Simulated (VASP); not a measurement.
# LiSi15C15 (a cell with a defect) in VASP: a series of runs, part 2 of 2

VASP 6.6.1. The steps go on from the part before.

### Step 3. Single point, PBE

The input, INCAR:

```
SYSTEM = LiSi15C15
PREC     = Accurate       ! precision mode
ENCUT    = 650            ! plane-wave cutoff, eV
EDIFF    = 1E-6           ! SCF threshold, eV
ISMEAR   = 0              ! smearing method
SIGMA    = 0.01           ! smearing width, eV
LREAL    = Auto         
LASPH    = .TRUE.         ! aspherical terms in the spheres
NELM     = 120            ! most SCF steps
ALGO     = Normal         ! electronic algorithm
ISIF     = 2              ! what is computed and relaxed
LWAVE    = .FALSE.        ! write WAVECAR
LCHARG   = .FALSE.        ! write CHGCAR
GGA      = PE             ! functional
NELECT   = 122.0        
NBANDS   = 82             ! bands
GGA_COMPAT= .FALSE.
```

The input, KPOINTS:

```
Automatic mesh
0
Gamma
  1 1 1
  0.25 0.25 0.25
```

The input, POSCAR:

```
LiSi15C15
1.0
    6.1882622200      0.0000000600      0.0000000000
   -3.0941311600      5.3591922600      0.0000000000
    0.0000000000      0.0000000000     10.1293014700
Si Li C
15 1 15
Direct
    0.3333333300      0.1666666700      0.9378448200
    0.0000000000      0.0000000000      0.6878996800
    0.0000000000      0.0000000000      0.1878996800
    0.3333333300      0.6666666700      0.9378448200
    0.1666666700      0.8333333300      0.4378448200
    0.0000000000      0.5000000000      0.6878996800
    0.0000000000      0.5000000000      0.1878996800
    0.8333333300      0.1666666700      0.9378448200
    0.6666666700      0.3333333300      0.4378448200
    0.5000000000      0.0000000000      0.6878996800
    0.5000000000      0.0000000000      0.1878996800
    0.8333333300      0.6666666700      0.9378448200
    0.6666666700      0.8333333300      0.4378448200
    0.5000000000      0.5000000000      0.6878996800
    0.5000000000      0.5000000000      0.1878996800
    0.1666666700      0.3333333300      0.4378448200
    0.3333333300      0.1666666700      0.7498067800
    0.1666666700      0.3333333300      0.2498067800
    0.0000000000      0.0000000000      0.0004477300
    0.3333333300      0.6666666700      0.7498067800
    0.1666666700      0.8333333300      0.2498067800
    0.0000000000      0.5000000000      0.5004477300
    0.0000000000      0.5000000000      0.0004477300
    0.8333333300      0.1666666700      0.7498067800
    0.6666666700      0.3333333300      0.2498067800
    0.5000000000      0.0000000000      0.5004477300
    0.5000000000      0.0000000000      0.0004477300
    0.8333333300      0.6666666700      0.7498067800
    0.6666666700      0.8333333300      0.2498067800
    0.5000000000      0.5000000000      0.5004477300
    0.5000000000      0.5000000000      0.0004477300
```

Potentials or basis: VASP PAW PBE potentials, release 64 (Si, Li_sv, C).

Run with:

```console
> cat potpaw_PBE.64/Si/POTCAR potpaw_PBE.64/Li_sv/POTCAR potpaw_PBE.64/C/POTCAR > POTCAR
> mpirun -np 1 vasp_std > vasp.out
```

OUTCAR:

```text
SYSTEM = LiSi15C15
   PREC = Accurate
   ENCUT = 650
   EDIFF = 1E-6
   ISMEAR = 0
   LREAL = Auto
   LASPH = .TRUE.
   NELM = 120
   ISIF = 2
   GGA = PE
   NELECT = 122.0

 ion  position               nearest neighbor table
   1  0.333  0.167  0.938-  19 1.90  31 1.90  27 1.90  17 1.90   8 3.09   8 3.09   4 3.09   4 3.09
                            12 3.09  12 3.09   2 3.10  14 3.10  10 3.10   3 3.10  15 3.10  11 3.10
   2  0.000  0.000  0.688-  17 1.89  28 1.89  24 1.89  10 3.09  10 3.09   6 3.09   6 3.09  14 3.09
                            14 3.09   1 3.10  12 3.10   8 3.10  13 3.10   5 3.10
   3  0.000  0.000  0.188-  29 1.89  18 1.89  21 1.89  19 1.90  11 3.09  11 3.09   7 3.09   7 3.09
                            15 3.09  15 3.09  13 3.10   5 3.10   1 3.10  12 3.10   8 3.10
   4  0.333  0.667  0.938-  23 1.90  27 1.90  31 1.90  20 1.90  12 3.09  12 3.09   1 3.09   1 3.09
                             8 3.09   8 3.09   6 3.10  10 3.10  14 3.10   7 3.10  11 3.10  15 3.10
   5  0.167  0.833  0.438-  26 1.90  22 1.90  21 1.90  13 3.09  13 3.09   9 3.09   9 3.09  11 3.10
                             7 3.10   3 3.10  10 3.10   6 3.10   2 3.10
   6  0.000  0.500  0.688-  20 1.89  24 1.89  28 1.89  22 1.90  14 3.09  14 3.09   2 3.09   2 3.09
                            10 3.09  10 3.09   4 3.10   8 3.10  12 3.10   9 3.10   5 3.10
   7  0.000  0.500  0.188-  25 1.89  21 1.89  18 1.89  23 1.90  15 3.09  15 3.09   3 3.09   3 3.09
                            11 3.09  11 3.09   9 3.10   5 3.10   4 3.10   8 3.10  12 3.10
   8  0.833  0.167  0.938-  27 1.90  23 1.90  19 1.90  24 1.90   1 3.09   1 3.09  12 3.09  12 3.09
                             4 3.09   4 3.09  10 3.10   6 3.10   2 3.10  11 3.10   7 3.10   3 3.10
   9  0.667  0.333  0.438-  22 1.90  26 1.90  30 1.90  25 1.90  13 3.09  13 3.09   5 3.09   5 3.09
                             7 3.10  11 3.10  15 3.10   6 3.10  10 3.10  14 3.10
  10  0.500  0.000  0.688-  24 1.89  20 1.89  17 1.89  26 1.90   2 3.09   2 3.09  14 3.09  14 3.09
                             6 3.09   6 3.09   8 3.10   4 3.10   1 3.10   5 3.10   9 3.10  13 3.10
  11  0.500  0.000  0.188-  21 1.89  25 1.89  29 1.89  27 1.90   3 3.09   3 3.09  15 3.09  15 3.09
                             7 3.09   7 3.09   5 3.10   9 3.10  13 3.10   8 3.10   4 3.10   1 3.10
  12  0.833  0.667  0.938-  31 1.90  19 1.90  23 1.90  28 1.90   4 3.09   4 3.09   8 3.09   8 3.09
                             1 3.09   1 3.09  14 3.10   2 3.10   6 3.10  15 3.10   3 3.10   7 3.10
  13  0.667  0.833  0.438-  30 1.90  26 1.90  29 1.90   5 3.09   5 3.09   9 3.09   9 3.09   3 3.10
                            15 3.10  11 3.10   2 3.10  14 3.10  10 3.10
  14  0.500  0.500  0.688-  28 1.89  17 1.89  20 1.89  30 1.90   6 3.09   6 3.09  10 3.09  10 3.09
                             2 3.09   2 3.09  12 3.10   1 3.10   4 3.10  13 3.10   9 3.10
  15  0.500  0.500  0.188-  18 1.89  29 1.89  25 1.89  31 1.90   7 3.09   7 3.09  11 3.09  11 3.09
                             3 3.09   3 3.09  13 3.10   9 3.10  12 3.10   1 3.10   4 3.10
  16  0.167  0.333  0.438-  30 1.90  22 1.90  18 1.90
  17  0.333  0.167  0.750-   2 1.89  14 1.89  10 1.89   1 1.90
  18  0.167  0.333  0.250-  15 1.89   3 1.89   7 1.89  16 1.90
  19  0.000  0.000  0.000-   1 1.90  12 1.90   8 1.90   3 1.90
  20  0.333  0.667  0.750-   6 1.89  10 1.89  14 1.89   4 1.90
  21  0.167  0.833  0.250-  11 1.89   7 1.89   3 1.89   5 1.90
  22  0.000  0.500  0.500-   9 1.90   5 1.90  16 1.90   6 1.90
  23  0.000  0.500  0.000-   4 1.90   8 1.90  12 1.90   7 1.90
  24  0.833  0.167  0.750-  10 1.89   6 1.89   2 1.89   8 1.90
  25  0.667  0.333  0.250-   7 1.89  11 1.89  15 1.89   9 1.90
  26  0.500  0.000  0.500-   5 1.90   9 1.90  13 1.90  10 1.90
  27  0.500  0.000  0.000-   8 1.90   4 1.90   1 1.90  11 1.90
  28  0.833  0.667  0.750-  14 1.89   2 1.89   6 1.89  12 1.90
  29  0.667  0.833  0.250-   3 1.89  15 1.89  11 1.89  13 1.90
  30  0.500  0.500  0.500-  16 1.90  13 1.90   9 1.90  14 1.90
  31  0.500  0.500  0.000-  12 1.90   1 1.90   4 1.90  15 1.90

  LATTYP: Found a hexagonal cell.
 ALAT       =     6.1882622200
 C/A-ratio  =     1.6368571838

  Lattice vectors:

 A1 = (   6.1882622200,   0.0000000600,   0.0000000000)
 A2 = (  -3.0941311600,   5.3591922600,   0.0000000000)
 A3 = (   0.0000000000,   0.0000000000,  10.1293014700)

Analysis of symmetry for initial positions (statically):
=====================================================================
 Subroutine PRICEL returns:
 Original cell was already a primitive cell.
[... 157 lines left out ...]
   NELM   =    120;   NELMIN=  2; NELMDL= -5     # of ELM steps
   EDIFF  = 0.1E-05   stopping-criterion for ELM
   LREAL  =      T    real-space projection
   EDIFFG = 0.1E-04   stopping-criterion for IOM
   NSW    =      0    number of steps for IOM
   IBRION =     -1    ionic relax: 0-MD 1-quasi-New 2-CG
   NFREE  =      0    steps in history (QN), initial steepest desc. (CG)
   ISIF   =      2    stress and relaxation
   ISYM   =      2    0-nonsym 1-usesym 2-fastsym
   POTIM  = 0.5000    time-step for ionic-motion
   TEBEG  =    0.0;   TEEND  =   0.0 temperature during run
   PSTRESS=    0.0 pullay stress
   NELECT =     122.0000    total number of electrons
   NUPDOWN=      -1.0000    fix difference up-down
   EMIN   =  10.00;   EMAX   =-10.00  energy-range for DOS
   EFERMI =   0.00;   METHOD = LEGACY
   ISMEAR =     0;   SIGMA  =   0.01  broadening in eV -4-tet -1-fermi 0-gaus
   EFERMI_NEDOS =   21; number of points for ismear=-14 and -15
   IALGO  =     38    algorithm
   IMIX   =      4    mixing-type and parameters
     AMIX     =   0.40;   BMIX     =  1.00
     AMIX_MAG =   1.60;   BMIX_MAG =  1.00
  volume/ion in A,a.u.               =      10.84        73.13
  Fermi-wavevector in a.u.,A,eV,Ry     =   1.168007  2.207214 18.561629  1.364241
  Thomas-Fermi vector in A             =   2.304500
   LORBIT       =      0    0 simple, 1 ext, 2 COOP (PROOUT), +10 PAW based schemes
   GGA     = PE    functional components
   LHFCALC =     F    Hartree Fock is set to
   AEXX    =    0.0000 exact exchange contribution
   IVDW    =     0    specifies the selected vdW correction
   LEPSILON=     F    determine dielectric tensor
   LRPA    =     F    only Hartree local field effects (RPA)
 non-spin polarized calculation
 Gauss-broadening in eV      SIGMA  =   0.01
  energy-cutoff  :      650.00
  volume of cell :      335.93
 maximum number of plane-waves:     12640
 NGX is ok and might be reduce to    54
   NGX = 25   NGY = 25   NGZ = 43

 number of electron     122.0000011 magnetization

 Free energy of the ion-electron system (eV)
  ---------------------------------------------------
  ext. energy  EPLUGINS =         0.00000000
  ---------------------------------------------------
  free energy    TOTEN  =      -234.35305434 eV

  energy without entropy =     -234.34934113  energy(sigma->0) =     -234.35119774

 E-fermi :   7.1078     XC(G=0): -11.0490

 val. band max:        7.1066412853   @ k =   0.2500   0.2500   0.2500
 cond. band min:       7.1089091200   @ k =   0.5000   0.2500   0.2500
 fundamental gap:      0.0022678347
 Fermi energy:         7.1077752026

 k-point     1 :       0.2500    0.2500    0.2500
  band No.  band energies     occupation
      1     -36.4086      2.00000
      2      -6.9634      2.00000
      3      -6.2986      2.00000
      4      -6.0003      2.00000
      5      -5.9029      2.00000
      6      -5.4446      2.00000
[... 217 lines left out ...]
     72      12.7317      0.00000
     73      12.9646      0.00000
 [bands above 73 left out]

------------------------ aborting loop because EDIFF is reached ----------------------------------------

  FORCE on cell =-STRESS in cart. coord.  units (eV):
  Direction    XX          YY          ZZ          XY          YZ          ZX
  --------------------------------------------------------------------------------------
  -------------------------------------------------------------------------------------
  Total      -15.0767285    -16.0706848    -11.3194189      0.0000000     -1.2341606      0.0000000
  in kB      -71.9068315    -76.6473987    -53.9867484      0.0000000     -5.8861959      0.0000001
  external PRESSURE =     -67.5136595 kB  Pullay stress =       0.0000000 kB

 VOLUME and BASIS-vectors are now :
 -----------------------------------------------------------------------------
  energy-cutoff  :      650.00
  volume of cell :      335.93
      direct lattice vectors                 reciprocal lattice vectors
     6.188262220  0.000000060  0.000000000     0.161596254  0.093297643  0.000000000
    -3.094131160  5.359192260  0.000000000    -0.000000002  0.186595283  0.000000000
     0.000000000  0.000000000 10.129301470     0.000000000  0.000000000  0.098723491

 POSITION                                       TOTAL-FORCE (eV/Angst)
 -----------------------------------------------------------------------------------
      1.54707      0.89320      9.49971        -0.120406     -0.147968      0.261953
      0.00000      0.00000      6.96794         0.000000     -0.263173      0.454639
      0.00000      0.00000      1.90329        -0.000000      0.269898      0.338397
     -0.00000      3.57279      9.49971        -0.000000      0.097778     -0.101643
     -1.54707      4.46599      4.43506         0.834166     -1.511785     -0.144369
     -1.54707      2.67960      6.96794         0.599156     -0.189680     -0.690553
[... 23 lines left out ...]
      1.54707      2.67960      5.06919         2.270749      1.428160      0.614732
      1.54707      2.67960      0.00454        -0.085285      0.035401     -0.290474
 -----------------------------------------------------------------------------------
    total drift:                               -0.000021      0.003065     -0.063437

  FREE ENERGIE OF THE ION-ELECTRON SYSTEM (eV)
  ---------------------------------------------------
  free  energy   TOTEN  =      -234.3530543442 eV

  energy  without entropy=     -234.3493411318  energy(sigma->0) =     -234.35119774
```

It took 10 min on 1 thread of Intel Xeon 8259CL, shared host; peak memory 0.54 GiB.

What came out:

```
Free energy   : -234.3531 eV
Largest force : 2.752 eV/Å
```

Forces in eV/Å, atoms in the order of the input:
```
Si  -0.120 -0.148  0.262
Si   0.000 -0.263  0.455
Si   0.000  0.270  0.338
Si   0.000  0.098 -0.102
Si   0.834 -1.512 -0.144
Si   0.599 -0.190 -0.691
Si  -0.031 -0.429  0.881
Si   0.120 -0.148  0.262
Si   0.000  0.233 -0.314
Si   0.000 -0.191 -0.153
Si   0.000  0.603  0.014
Si   0.000  0.147  0.265
Si  -0.834 -1.512 -0.144
Si  -0.599 -0.190 -0.691
Si   0.031 -0.429  0.881
Li   0.000 -0.967  0.792
C    0.029 -0.001 -0.476
C    0.000  0.297 -2.585
C    0.000  0.122 -0.089
C    0.000  0.053  0.247
C   -0.427  0.272  0.314
C   -2.271  1.428  0.615
C    0.085  0.035 -0.290
C   -0.029 -0.001 -0.476
C    0.000  0.043 -0.126
C    0.000  0.636  0.463
C    0.000 -0.091  0.018
C    0.000  0.100 -0.165
C    0.427  0.272  0.314
C    2.271  1.428  0.615
C   -0.085  0.035 -0.290
```

Levels at points of the mesh, in eV from the Fermi level:
```csv
k point,band 58,band 59,band 60,band 61,band 62,band 63,band 64,band 65
"(0.25, 0.25, 0.25)",-0.86,-0.56,-0.35,0.00,0.12,1.98,2.44,3.89
```

Caveat: the k points lie up to 0.59 Å⁻¹ apart; the cell carries a net charge on a neutralising background, which shifts energy and pressure; the cell is charged against a uniform background, so pressure and absolute levels hang on convention.
